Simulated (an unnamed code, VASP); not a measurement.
# Cross-check of TaC between VASP and the unnamed code

One calculation is typed for both programs; each brings its own data sets. How far apart do they land? The cell is taken from a series of runs on this material, whose earlier steps may have relaxed, scaled, displaced or heated it; both programs get it as it stands.

Main program and level: unnamed code; plane waves, with VASP 6.6.1 beside it; LDA.

## 1. Set-up

Symmetry: I4/mmm, No. 139, tetragonal system. The conventional cell has a = 3.110 Å, b = 3.110 Å, c = 4.546 Å, α = 90.00°, β = 90.00°, γ = 90.00°. C has 6 Ta at 2.20 to 2.27 Å nearest. Ta has 6 C at 2.20 to 2.27 Å nearest. Farther neighbours are not listed.

As a file:

```xyz
2
Lattice="0.0000 2.1992 2.2731 2.1992 0.0000 2.2731 2.1992 2.1992 0.0000" Properties=species:S:1:pos:R:3 pbc="T T T"
C     2.1992    2.1992    2.2731
Ta    0.0000    0.0000    0.0000
```

## 2. VASP: zone-centre phonons, LDA, pair 1

Second derivatives magnify differences that forces hide, and they need a tight electronic threshold.

Lines of VASP's logs that name or quote its potential files are left out.

Input file INCAR:

```
SYSTEM = TaC
PREC = Accurate
ENCUT = 600
EDIFF = 1E-08
NELM = 120
ISMEAR = 1
SIGMA = 0.2
LREAL = .FALSE.
ALGO = Normal
GGA = CA
NBANDS = 13
LASPH = .TRUE.
LORBIT = 11
LWAVE = .FALSE.
LCHARG = .FALSE.
ISIF = 2
IBRION = 8
GGA_COMPAT = .FALSE.
KPAR = 2
```

Input file POSCAR:

```
TaC
1.0
    0.0000000000      2.1991869086      2.2730909129
    2.1991869086      0.0000000000      2.2730909129
    2.1991869086      2.1991869086      0.0000000000
C Ta
1 1
Direct
    0.5000000000      0.5000000000      0.5000000000
    0.0000000000      0.0000000000      0.0000000000
```

Input file KPOINTS:

```
Automatic mesh
0
Gamma
16 16 16
0 0 0
```

The projector-augmented-wave data sets are C and Ta_pv (LDA family, release 64).

Launch:

```bash
$ mpirun -np 2 vasp_std
```

Numbers of over 12 decimals in the logs are rounded to 6 here.

The program printed:

```text
[banner, memory and clock lines left out]
running    2 mpi-ranks, on    1 nodes
 distrk:  each k-point on    1 cores,    2 groups
 distr:  one band on    1 cores,    1 groups

 POSCAR found type information on POSCAR C Ta
 POSCAR found :  2 types and       2 ions
 LDA part: xc-table for (Slater(with rela. corr.)+CA(PZ))
 , standard interpolation
 POSCAR, INCAR and KPOINTS ok, starting setup
 FFT: planning ... GRIDC
 FFT: planning ... GRID_SOFT
 FFT: planning ... GRID
 WAVECAR not read
 entering main loop
       N       E                     dE             d eps       ncg     rms          rms(c)
DAV:   1     0.872941558685E+02    0.87294E+02   -0.86835E+03  9079   0.126E+03
DAV:   2    -0.246437498468E+02   -0.11194E+03   -0.10688E+03 10885   0.319E+02
DAV:   3    -0.277345197087E+02   -0.30908E+01   -0.30475E+01 11291   0.470E+01
DAV:   4    -0.277592816479E+02   -0.24762E-01   -0.24729E-01  9957   0.444E+00
DAV:   5    -0.277594566455E+02   -0.17500E-03   -0.17499E-03 11277   0.348E-01    0.247E+01
DAV:   6    -0.243451388833E+02    0.34143E+01   -0.95017E+00 10604   0.271E+01    0.901E+00
DAV:   7    -0.242923662269E+02    0.52773E-01   -0.45463E-01 10484   0.531E+00    0.589E+00
DAV:   8    -0.242592729415E+02    0.33093E-01   -0.11566E-01 10794   0.245E+00    0.104E+00
DAV:   9    -0.242540791755E+02    0.51938E-02   -0.14071E-02 10549   0.732E-01    0.127E-01
DAV:  10    -0.242540338391E+02    0.45336E-04   -0.75127E-04 11255   0.329E-01    0.456E-02
DAV:  11    -0.242539809678E+02    0.52871E-04   -0.13074E-04 10768   0.992E-02    0.821E-03
DAV:  12    -0.242539813086E+02   -0.34081E-06   -0.89334E-06 10834   0.273E-02    0.440E-03
DAV:  13    -0.242539812118E+02    0.96766E-07   -0.19238E-07 10873   0.316E-03    0.254E-03
DAV:  14    -0.242539812003E+02    0.11525E-07   -0.33980E-08 10554   0.154E-03    0.291E-04
DAV:  15    -0.242539811998E+02    0.44338E-09   -0.10939E-09  5282   0.288E-04
   1 F= -.24253981E+02 E0= -.24253944E+02  d E =-.110607E-03
 Linear response reoptimize wavefunctions to high precision
DAV:   1    -0.242539811999E+02   -0.55252E-10   -0.14290E-10  5827   0.100E-04
 Linear response DOF=           4
 Linear response progress:
  Degree of freedom:   1/  4
       N       E                     dE             d eps       ncg     rms          rms(c)
RMM:   1    -0.125229006050E+00   -0.12523E+00    0.23929E-02 35373   0.220E+00
RMM:   2    -0.119977441016E+00    0.52516E-02   -0.36065E-03 27826   0.415E-01    0.161E-01
RMM:   3    -0.120248130920E+00   -0.27069E-03   -0.97055E-04 24653   0.193E-01    0.748E-02
RMM:   4    -0.121121637379E+00   -0.87351E-03   -0.49647E-04 26106   0.132E-01    0.171E-02
RMM:   5    -0.121156491415E+00   -0.34854E-04   -0.20900E-05 28754   0.351E-02    0.352E-03
RMM:   6    -0.121168903343E+00   -0.12412E-04   -0.17016E-06 29143   0.821E-03    0.138E-03
RMM:   7    -0.121159444069E+00    0.94593E-05   -0.19701E-07 29325   0.252E-03    0.246E-04
RMM:   8    -0.121161852967E+00   -0.24089E-05   -0.41200E-08 30483   0.839E-04    0.124E-04
RMM:   9    -0.121160800102E+00    0.10529E-05   -0.11383E-08 29864   0.299E-04    0.158E-05
RMM:  10    -0.121160674234E+00    0.12587E-06   -0.11635E-08 33268   0.983E-05    0.805E-06
RMM:  11    -0.121160713207E+00   -0.38973E-07   -0.84182E-09 31798   0.296E-05    0.183E-06
RMM:  12    -0.121160737427E+00   -0.24220E-07    0.15876E-09 30544   0.111E-05    0.778E-07
RMM:  13    -0.121160736454E+00    0.97279E-09   -0.18837E-09 22912   0.457E-06    0.263E-07
 first order change of Fermi-energy   0.91006E-04
 force on displaced ion       1 direction 1 : -14.387   0.000   0.000
 Linear response progress:
  Degree of freedom:   2/  4
       N       E                     dE             d eps       ncg     rms          rms(c)
RMM:   1    -0.121673148147E+00   -0.12167E+00    0.36021E-02 19972   0.207E+00
RMM:   2    -0.118038570834E+00    0.36346E-02   -0.30575E-03 15592   0.380E-01    0.150E-01
RMM:   3    -0.118314910189E+00   -0.27634E-03   -0.81933E-04 13663   0.177E-01    0.701E-02
RMM:   4    -0.119140577454E+00   -0.82567E-03   -0.44867E-04 14278   0.125E-01    0.154E-02
RMM:   5    -0.119151266416E+00   -0.10689E-04   -0.17019E-05 16213   0.312E-02    0.303E-03
RMM:   6    -0.119155730109E+00   -0.44637E-05   -0.12769E-06 16219   0.713E-03    0.102E-03
RMM:   7    -0.119147334602E+00    0.83955E-05   -0.14531E-07 16650   0.212E-03    0.220E-04
RMM:   8    -0.119148859266E+00   -0.15247E-05   -0.16593E-08 17013   0.657E-04    0.103E-04
RMM:   9    -0.119148098069E+00    0.76120E-06    0.89043E-09 16795   0.237E-04    0.175E-05
RMM:  10    -0.119147913968E+00    0.18410E-06   -0.81985E-09 18253   0.821E-05    0.776E-06
RMM:  11    -0.119147969218E+00   -0.55250E-07   -0.62398E-09 17297   0.260E-05    0.173E-06
RMM:  12    -0.119147989530E+00   -0.20312E-07    0.67346E-10 16713   0.100E-05    0.659E-07
RMM:  13    -0.119147990241E+00   -0.71067E-09   -0.85125E-10 11051   0.392E-06    0.261E-07
 first order change of Fermi-energy   0.59445E-04
 force on displaced ion       1 direction 3 :   0.000   0.000  -8.956
 Linear response progress:
  Degree of freedom:   3/  4
       N       E                     dE             d eps       ncg     rms          rms(c)
RMM:   1    -0.138700564705E+00   -0.13870E+00    0.11007E+01 16612   0.262E+01
RMM:   2    -0.168318441773E+00   -0.29618E-01   -0.29540E-02 25662   0.161E+00    0.127E-01
RMM:   3    -0.167267233524E+00    0.10512E-02   -0.14088E-03 29472   0.259E-01    0.615E-02
RMM:   4    -0.166536627824E+00    0.73061E-03   -0.25346E-04 31706   0.116E-01    0.219E-02
RMM:   5    -0.166332234032E+00    0.20439E-03   -0.24505E-05 32143   0.290E-02    0.449E-03
RMM:   6    -0.166319759032E+00    0.12475E-04   -0.66907E-06 31922   0.971E-03    0.111E-03
RMM:   7    -0.166314639804E+00    0.51192E-05   -0.21473E-06 33134   0.330E-03    0.404E-04
RMM:   8    -0.166316244158E+00   -0.16044E-05   -0.45744E-07 33226   0.146E-03    0.120E-04
RMM:   9    -0.166317389191E+00   -0.11450E-05   -0.44342E-07 32004   0.689E-04    0.547E-05
RMM:  10    -0.166317960851E+00   -0.57166E-06   -0.26670E-07 31459   0.391E-04    0.242E-05
RMM:  11    -0.166318263592E+00   -0.30274E-06   -0.12437E-07 32390   0.221E-04    0.612E-06
RMM:  12    -0.166318281657E+00   -0.18066E-07   -0.11122E-07 33302   0.121E-04    0.239E-06
RMM:  13    -0.166318274766E+00    0.68916E-08   -0.68518E-08 32527   0.708E-05    0.403E-06
 first order change of Fermi-energy   0.41424E-04
 force on displaced ion       2 direction 1 : -14.384   0.000   0.000
 Linear response progress:
  Degree of freedom:   4/  4
       N       E                     dE             d eps       ncg     rms          rms(c)
RMM:   1    -0.143488354958E+00   -0.14349E+00    0.10610E+01  9483   0.257E+01
RMM:   2    -0.171926265959E+00   -0.28438E-01   -0.29696E-02 14397   0.161E+00    0.104E-01
RMM:   3    -0.171054666968E+00    0.87160E-03   -0.12890E-03 16549   0.239E-01    0.510E-02
RMM:   4    -0.170411852211E+00    0.64281E-03   -0.19207E-04 17697   0.972E-02    0.196E-02
RMM:   5    -0.170191342759E+00    0.22051E-03   -0.21743E-05 17768   0.255E-02    0.312E-03
RMM:   6    -0.170197231136E+00   -0.58884E-05   -0.37637E-06 17580   0.887E-03    0.970E-04
RMM:   7    -0.170196302619E+00    0.92852E-06   -0.28057E-06 18442   0.313E-03    0.400E-04
RMM:   8    -0.170197222323E+00   -0.91970E-06   -0.12035E-06 18218   0.133E-03    0.136E-04
RMM:   9    -0.170198275327E+00   -0.10530E-05    0.21935E-07 19056   0.613E-04    0.514E-05
RMM:  10    -0.170198792781E+00   -0.51745E-06   -0.96287E-08 17170   0.336E-04    0.206E-05
RMM:  11    -0.170198933601E+00   -0.14082E-06    0.95061E-08 18622   0.184E-04    0.120E-05
RMM:  12    -0.170199071171E+00   -0.13757E-06   -0.94696E-09 18175   0.103E-04    0.957E-07
RMM:  13    -0.170199080722E+00   -0.95512E-08    0.36333E-08 18539   0.582E-05    0.116E-06
 first order change of Fermi-energy   0.84091E-04
 force on displaced ion       2 direction 3 :   0.000   0.000  -8.953
 Linear response finished
```

From OUTCAR (step 2):

```text
ion  position               nearest neighbor table
   1  0.500  0.500  0.500-   2 2.20   2 2.20   2 2.20   2 2.20   2 2.27   2 2.27
   2  0.000  0.000  0.000-   1 2.20   1 2.20   1 2.20   1 2.20   1 2.27   1 2.27

  LATTYP: Found a body centered tetragonal cell.
 ALAT       =     3.1101199523
 C/A-ratio  =     1.4617384202

 Subroutine GETGRP returns: Found 16 space group operations
 (whereof 16 operations were pure point group operations)

The static configuration has the point symmetry D_4h.

 Found    349 irreducible k-points:

   k-points           NKPTS =    349   k-points in BZ     NKDIM =    349   number of bands    NBANDS=     13

   dimension x,y,z NGX =    28 NGY =   28 NGZ =   28
   dimension x,y,z NGXF=    56 NGYF=   56 NGZF=   56

   ENCUT  =  600.0 eV  44.10 Ry    6.64 a.u.   6.32  6.32  6.21*2*pi/ulx,y,z

   NELECT =      15.0000    total number of electrons

 k-points in reciprocal lattice and weights: Automatic mesh
   0.00000000  0.00000000  0.00000000       0.000
   0.06250000 -0.00000000  0.00000000       0.002
   0.12500000 -0.00000000  0.00000000       0.002
   0.18750000 -0.00000000  0.00000000       0.002
   0.25000000 -0.00000000  0.00000000       0.002
   0.31250000 -0.00000000  0.00000000       0.002
   0.37500000 -0.00000000  0.00000000       0.002
   0.43750000 -0.00000000  0.00000000       0.002
   0.50000000 -0.00000000  0.00000000       0.001
[...]
-0.31250000  0.18750000  0.50000000       0.001
  -0.25000000  0.25000000  0.50000000       0.000

 average (electrostatic) potential at core
       1 -50.8572       2 -35.5504

  Total        0.2289102      0.2289102     -2.6607773      0.0000000      0.0000000      0.0000000
  in kB       16.6803307     16.6803307   -193.8867034      0.0000000      0.0000000      0.0000000
  external PRESSURE =     -53.5086806 kB  Pullay stress =       0.0000000 kB

  energy-cutoff  :      600.00
  volume of cell :       21.99
      direct lattice vectors                 reciprocal lattice vectors
     0.000000000  2.199186909  2.273090913    -0.227356755  0.227356755  0.219964805
     2.199186909  0.000000000  2.273090913     0.227356755 -0.227356755  0.219964805
     2.199186909  2.199186909  0.000000000     0.227356755  0.227356755 -0.219964805

 POSITION                                       TOTAL-FORCE (eV/Angst)
 -----------------------------------------------------------------------------------
      2.19919      2.19919      2.27309         0.000000     -0.000000     -0.000000
      0.00000      0.00000      0.00000        -0.000000      0.000000      0.000000
 -----------------------------------------------------------------------------------
    total drift:                                0.000000      0.000000      0.000000

 Eigenvectors and eigenvalues of the dynamical matrix
 ----------------------------------------------------

   1 f  =   17.668683 THz   111.015609 2PiTHz  589.363825 cm-1    73.071768 meV
             X         Y         Z           dx          dy          dz
      2.199187  2.199187  2.273091    -0.968384   -0.000000    0.000000
      0.000000  0.000000  0.000000     0.249466   -0.000000    0.000000

   2 f  =   17.668683 THz   111.015609 2PiTHz  589.363825 cm-1    73.071768 meV
             X         Y         Z           dx          dy          dz
      2.199187  2.199187  2.273091     0.000000   -0.968384    0.000000
      0.000000  0.000000  0.000000     0.000000    0.249466    0.000000

   3 f  =   13.940185 THz    87.588767 2PiTHz  464.994526 cm-1    57.651948 meV
             X         Y         Z           dx          dy          dz
      2.199187  2.199187  2.273091     0.000000    0.000000    0.968386
      0.000000  0.000000  0.000000     0.000000    0.000000   -0.249455

   4 f/i=    0.000482 THz     0.003031 2PiTHz    0.016089 cm-1     0.001995 meV
             X         Y         Z           dx          dy          dz
      2.199187  2.199187  2.273091    -0.244724   -0.048409    0.000000
      0.000000  0.000000  0.000000    -0.949976   -0.187917    0.000000

   5 f/i=    0.000482 THz     0.003031 2PiTHz    0.016089 cm-1     0.001995 meV
             X         Y         Z           dx          dy          dz
      2.199187  2.199187  2.273091     0.048409   -0.244724    0.000000
      0.000000  0.000000  0.000000     0.187917   -0.949976    0.000000

   6 f/i=    0.000538 THz     0.003381 2PiTHz    0.017949 cm-1     0.002225 meV
             X         Y         Z           dx          dy          dz
      2.199187  2.199187  2.273091     0.000000    0.000000   -0.249455
      0.000000  0.000000  0.000000     0.000000    0.000000   -0.968386

 ELASTIC MODULI CONTR FROM IONIC RELAXATION (kBar)
 Direction    XX          YY          ZZ          XY          YZ          ZX
 --------------------------------------------------------------------------------
 XX           0.0000      0.0000      0.0000      0.0000      0.0000      0.0000
 YY           0.0000      0.0000      0.0000      0.0000      0.0000      0.0000
 ZZ           0.0000      0.0000      0.0000      0.0000      0.0000      0.0000
 XY           0.0000      0.0000      0.0000      0.0000      0.0000      0.0000
 YZ           0.0000      0.0000      0.0000      0.0000      0.0000      0.0000
 ZX           0.0000      0.0000      0.0000      0.0000      0.0000      0.0000
 --------------------------------------------------------------------------------
```

(Part 1 of 2 ends here.)

[Lines on the potential files, build, host, timing and source positions are cut from VASP's logs without a mark.]

[Logs are printed without paths, hosts, clocks, repeated set-up lines and the standing remarks that a program may print on its own settings, such as how far it seeks lower states.]

[Hosts, paths, dates, database ids (printed as entryN), source tags and the programs' standing remarks are cut or masked in the printed files.]

[VASP runs that did not converge can be left out without a line of their own.]
